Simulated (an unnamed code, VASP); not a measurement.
# IrO2 in two plane-wave programs, part 2 of 2

Wanted: the spread between two codes on one cell, functional and k mesh.

VASP 6.6.1 and the unnamed code.

So far: Starting point; VASP: zone-centre phonons, PBEsol.

The database entry behind the starting cell is an old determination (1926), so it need not match the best structure at ambient conditions.

### 3. The unnamed code: zone-centre phonons, PBEsol

Level of this step: the unnamed code beside VASP: Kohn-Sham DFT, plane waves, PBEsol (unnamed code).

The unnamed code runs on its default PAW (the set named soft_2) files.

The same cell, functional, mesh and smearing now go to the unnamed code, which takes its cutoff from its data sets.

input.yaml reads:

```yaml
crystal:
  lattice:
    - [4.4846266784, 0.0, 0.0]
    - [0.0, 4.4846266784, 0.0]
    - [0.0, 0.0, 3.1645221648]
  atoms:
    - { symbol: Ir, position: [0.5, 0.5, 0.5] }
    - { symbol: Ir, position: [0.0, 0.0, 0.0] }
    - { symbol: O, position: [0.8088744195, 0.1911255805, 0.5] }
    - { symbol: O, position: [0.6911255805, 0.6911255805, 0.0] }
    - { symbol: O, position: [0.1911255805, 0.8088744195, 0.5] }
    - { symbol: O, position: [0.3088744195, 0.3088744195, 0.0] }
hamiltonian:
  xc: pbesol
  pseudopotentials: { kind: paw }
kpoints:
  mp_grid: { grid: [8, 8, 12] }
scf:
  occupations: { method: methfessel_paxton, width: 0.15 }
phonons:
  method: dfpt
  qpoints: [[0, 0, 0]]
```

Command:

```bash
> dft run input.yaml --threads 4 --pin off --max-ram 9216MiB --backend cpu --events-out ev --progress --plain --runs-dir out
```

Numbers of over 12 decimals in the logs are rounded to 6 here.

The log of the run:

```text
zone centre: on kpoints.mp_grid the ground state, and the responses unless they are solved on pairs of k-points, stand on 238 of the mesh's 768 k-points, reduced under 2 symmetry operations, with k and −k counted as one. Each operation leaves every solved displacement unchanged or reverses it
Engine: dft, aarch64-unknown-linux-gnu
Pseudopotentials: kind: paw
Pseudopotential: Ir, paw, valence charge 17, recommended cutoff 420 eV (normal), Ir.paw
Pseudopotential: O, paw, valence charge 6, recommended cutoff 420 eV (normal), O.paw
Functional definition: PBEsol
  exchange = pbesol_x
  correlation = pbesol_c
Crystal: 6 atoms, lattice volume = 63.644 Å³
Basis set: ecut = 420 eV, 1243 PW (Γ), exchange–correlation on 60×60×48 points (8 copies of the dense FFT grid, shifted against one another)
Bands: 35, of which v1, the nominal top of the filled ones, is band 29 counted from 1 (28 counted from 0)
Symmetry: 16 space group operations
k-points: 238 of 768 (irreducible under 2 space group operations, time reversal used)
Non-local potential: Ir, projectors of the file, l = 0: 3, l = 1: 2, l = 2: 2, l = 3: 1
Non-local potential: O, projectors of the file, l = 0: 2, l = 1: 2, l = 2: 1
PAW form: soft (Blöchl's): semilocal exchange-correlation on the pseudo side does not see the compensation charge
PAW frozen core: Ir, regenerated for the run's functional, and the local potential with it (the file was generated under x = pbe(κ = 0.804, μ = 0.219515), c = pbe(β = 0.066725))
PAW frozen core: O, regenerated for the run's functional, and the local potential with it (the file was generated under x = pbe(κ = 0.804, μ = 0.219515), c = pbe(β = 0.066725))
PAW one-centre angular grid: Ir, 590 points (default); XC on 64 Gauss nodes
PAW one-centre angular grid: O, 110 points (default); XC on 64 Gauss nodes
Initial density: superposition of atomic densities (neutral atoms: chi_scale 0, normalization atom), corrected by the library's trained network
Initial wavefunctions: pseudopotential atomic-orbital guess
Functional: x = pbesol(κ = 0.804, μ = 0.123457), c = pbesol(β = 0.046)
SCF iter   1: F=—  HF=-25836.554291 eV  |F-HF|=—  |Δ(HF+E_count)|=         —  Δρ=1.94e-2  dr2=1.87e-1  ethr=1.77e-3  ⟨swp⟩=5.1  Hψ=31061  notcnv=0
preconditioner: auto → LDOS  [metal: Δε(μ)=0.020 eV  Ē_g=11.071 eV  σ=0.150 eV  W_gap=0.11  n_scr=18 (ndim 8)  ℏωp=30.2 eV  f_vac=0.031  D(μ)=2.46/eV (n_scr^D=18)  β→1.0]
SCF iter   2: F=—  HF=-25836.521693 eV  |F-HF|=—  |Δ(HF+E_count)|=   3.26e-2  S|Δr|=    0.00e0  Δρ=1.18e-2  dr2=3.47e-2  ethr=3.22e-4  ⟨swp⟩=2.0  Hψ=16317  notcnv=0  defer=243
SCF iter   3: F=—  HF=-25836.511488 eV  |F-HF|=—  |Δ(HF+E_count)|=   1.02e-2  S|Δr|=    0.00e0  Δρ=3.02e-3  dr2=4.45e-3  ethr=5.99e-5  ⟨swp⟩=2.0  Hψ=13022  notcnv=0  defer=243
SCF iter   4: F=—  HF=-25836.510667 eV  |F-HF|=—  |Δ(HF+E_count)|=   8.21e-4  S|Δr|=    0.00e0  Δρ=5.82e-4  dr2=1.79e-4  ethr=7.66e-6  ⟨swp⟩=2.4  Hψ=12127  notcnv=0  defer=243
SCF iter   5: F=—  HF=-25836.510624 eV  |F-HF|=—  |Δ(HF+E_count)|=   4.40e-5  S|Δr|=    0.00e0  Δρ=9.64e-5  dr2=3.04e-6  ethr=3.08e-7  ⟨swp⟩=2.0  Hψ=12161  notcnv=0  defer=243
SCF iter   6: F=—  HF=-25836.510623 eV  |F-HF|=—  |Δ(HF+E_count)|=   4.39e-7  S|Δr|=    0.00e0  Δρ=1.45e-5  dr2=5.05e-8  ethr=5.24e-9  ⟨swp⟩=2.0  Hψ=13266  notcnv=0  defer=243
SCF iter   7: F=—  HF=-25836.510623 eV  |F-HF|=—  |Δ(HF+E_count)|=   2.98e-8  S|Δr|=    0.00e0  Δρ=2.54e-6  dr2=2.98e-9  ethr=8.71e-11  ⟨swp⟩=2.2  Hψ=13814  notcnv=0  defer=243
SCF iter   8: F=—  HF=-25836.510623 eV  |F-HF|=—  |Δ(HF+E_count)|=   1.16e-9  S|Δr|=    0.00e0  Δρ=5.34e-7  dr2=6.66e-11  ethr=5.14e-12  ⟨swp⟩=2.1  Hψ=12249  notcnv=0  defer=243
SCF iter   9: F=-25836.510623 eV  HF=-25836.510623 eV  |F-HF|=3.27e-11  |Δ(HF+E_count)|=  1.24e-10  S|Δr|=    0.00e0  Δρ=8.95e-8  dr2=2.20e-12  ethr=1.00e-12  ⟨swp⟩=10.5  Hψ=41013  notcnv=0
SCF 1 converged in 9 iterations: F = -25836.510623 eV  dr2 = 2.20e-12
  greatest PAW one-centre occupation: 1.000 electrons in one spin orbital (limit 2), on the Ir atom at site 1 (counted from 0), in its partial waves of l = 0
DFPT response loops at Γ: preconditioner auto → Kerker (q_TF=auto, 2.686 Å⁻¹) (partly filled bands, converged f_vac=0.024); β = 1.00, the filter's whole step (`scf.mixing.beta` (0.50) is not read by the response loops under this deck's `scf.mixing.preconditioner`; to damp them name `kerker` or `kerker_dos`, under which they read `scf.mixing.beta`, and type it under 1.00, their step now; both keys bind the ground state too); Broyden in place of MSR1
SCF converged after 9 iterations
Stability not checked: this state was not tested for a lower state beside it, because cold or Methfessel-Paxton smearing, or corrected tetrahedra, fill the levels in a way that the test cannot read (fill_not_monotonic; see scf.lower_state_search)
Free energy (F): -25836.510623 eV
Harris-Foulkes:  -25836.510623 eV  (|F-HF|=3.27e-11)
Internal energy: -25836.513323 eV  (E = F + TS)
E sigma→0 (E₀):  -25836.511298 eV
Entropy (-TS):   0.002700 eV (0.450 meV/atom)
Fermi energy:    14.489758 eV
--- Per-component energies (eV) ---
  E_band       = -460.325320
  E_kinetic    = 1938.438042
  E_local      = -4437.292555  (includes V_loc(G=0)·N_el)
  E_nonlocal   = 346.479488
  E_hartree    = 1633.650962
  E_xc         = -818.052117
  E_vxc        = -965.101386  (∫ρ·V_xc dr)
  E_paw        = -18786.013567  (= ΣΔE_a)
  E_vpaw       = -610.160837  (= ΣTr[D̂ρ^β])
  E_aug_tail   = 0.010051  (compensation charges beyond the density's cutoff)
  E_ewald      = -5714.405347
  E_core_change = 0.671721  (= ΣΔE_core)
  E_smearing   = 0.002700  (= −TS)
  E_closure    = -0.000000  (closes the sum)
  Σ components = -25836.510623   (vs F -25836.510623, Δ=0.00e0)
--- Band table (eV; the first three rows and the last of 238) ---
  k-point 0: bands = [... 25 lower, 12.0235, 12.1133, 12.1335, 12.2756, 15.2804, 15.7602, 18.6042, 18.6996, ... 2 higher]
  k-point 1: bands = [... 25 lower, 12.1781, 12.3580, 12.5185, 12.5185, 15.4493, 15.6870, 18.4926, 18.4926, ... 2 higher]
  k-point 2: bands = [... 25 lower, 12.4706, 12.5861, 13.1747, 13.1747, 15.4750, 15.8830, 18.0261, 18.0261, ... 2 higher]
  k-point 237: bands = [... 25 lower, 12.6324, 13.2327, 13.2327, 14.0008, 14.0008, 16.7101, 16.7101, 17.7368, ... 2 higher]
--- Phonons (Γ-DFPT): 4 representative perturbations + reference, on 238 of 768 k-points (Σ response iterations 13) ---
  k mesh reduced under 2 symmetry operations, with k and −k counted as one. Each operation leaves every solved displacement unchanged or reverses it
  ASR residual: 3.117e-5 → 0.000e0 eV/Å²; symmetrization residual: 6.217e-6 eV/Å²
  ASR residual per site (eV/Å²): 3.12e-5 3.12e-5 5.29e-6 5.29e-6 5.29e-6 5.29e-6
  Γ frequencies (cm⁻¹): 0.00 0.00 0.00 181.20 185.44 232.93 232.93 372.10 372.11 372.11 562.21 562.21 687.42 702.96 725.30 734.61 737.56 737.56
  non-analytic LO–TO correction: not included (Born effective charges unavailable; polar crystals: no LO–TO splitting at Γ)
--- Phonons (arbitrary-q DFPT): 1 explicit q-point ---
  q = [0, 0, 0] (of the zone-centre solve; hermiticity 3.13e-7, symmetrization 2.13e-14): -0.00 0.00 0.00 181.20 185.44 232.93 232.93 372.10 372.11 372.11 562.21 562.21 687.42 702.96 725.30 734.61 737.56 737.56
  sum rule: each row above includes the acoustic sum rule's correction from the zone centre's row sums; it moved no ω² by more than (0.35 cm⁻¹)²
```

Wall time 56 s (4 threads of Arm Neoverse V2, shared host); peak memory 1.7 GiB; 3.5 min of CPU time.

### 4. Side by side

Known differences besides the PAW data sets themselves: the data sets hold 58 valence electrons in the unnamed code (default PAW (the set named soft_2) files) and 42 in VASP; the cutoff is 420 eV in the unnamed code and 520 eV in VASP; the unnamed code makes its cores anew for this functional, VASP keeps those of its PBE data sets; VASP uses finite displacements, the unnamed code perturbation theory. Total energies have different zeros and are not compared.

Compared:

```tsv
quantity	unnamed code	VASP	difference
mode 4 (cm⁻¹)	181.2	174.9	+3.58 %
mode 5 (cm⁻¹)	185.4	182.9	+1.41 %
mode 6 to 7 (cm⁻¹)	232.9	237.3	-1.86 %
mode 8 to 9 (cm⁻¹)	372.1	364.2	+2.18 %
mode 10 (cm⁻¹)	372.1	367.8	+1.16 %
mode 11 to 12 (cm⁻¹)	562.2	576.7	-2.51 %
mode 13 (cm⁻¹)	687.4	702.0	-2.08 %
mode 14 (cm⁻¹)	703.0	718.3	-2.14 %
mode 15 (cm⁻¹)	725.3	745.4	-2.69 %
mode 16 (cm⁻¹)	734.6	753.5	-2.51 %
mode 17 to 18 (cm⁻¹)	737.6	758.8	-2.80 %
```

### 5. Results

- difference in mode 4 (zone-centre phonons, PBEsol): 3.6 %

The difference in mode 4 is 3.6 % (zone-centre phonons, PBEsol), beyond the 3 % picked in this series as the mark of a large difference. Differences of this kind measure data sets and numerical settings, not the functional's error against experiment.

[Lines on the potential files, build, host, timing and source positions are cut from VASP's logs without a mark.]

[Logs are printed without paths, hosts, clocks, repeated set-up lines and the standing remarks that a program may print on its own settings, such as how far it seeks lower states.]

[Hosts, paths, dates, database ids (printed as entryN), source tags and the programs' standing remarks are cut or masked in the printed files.]
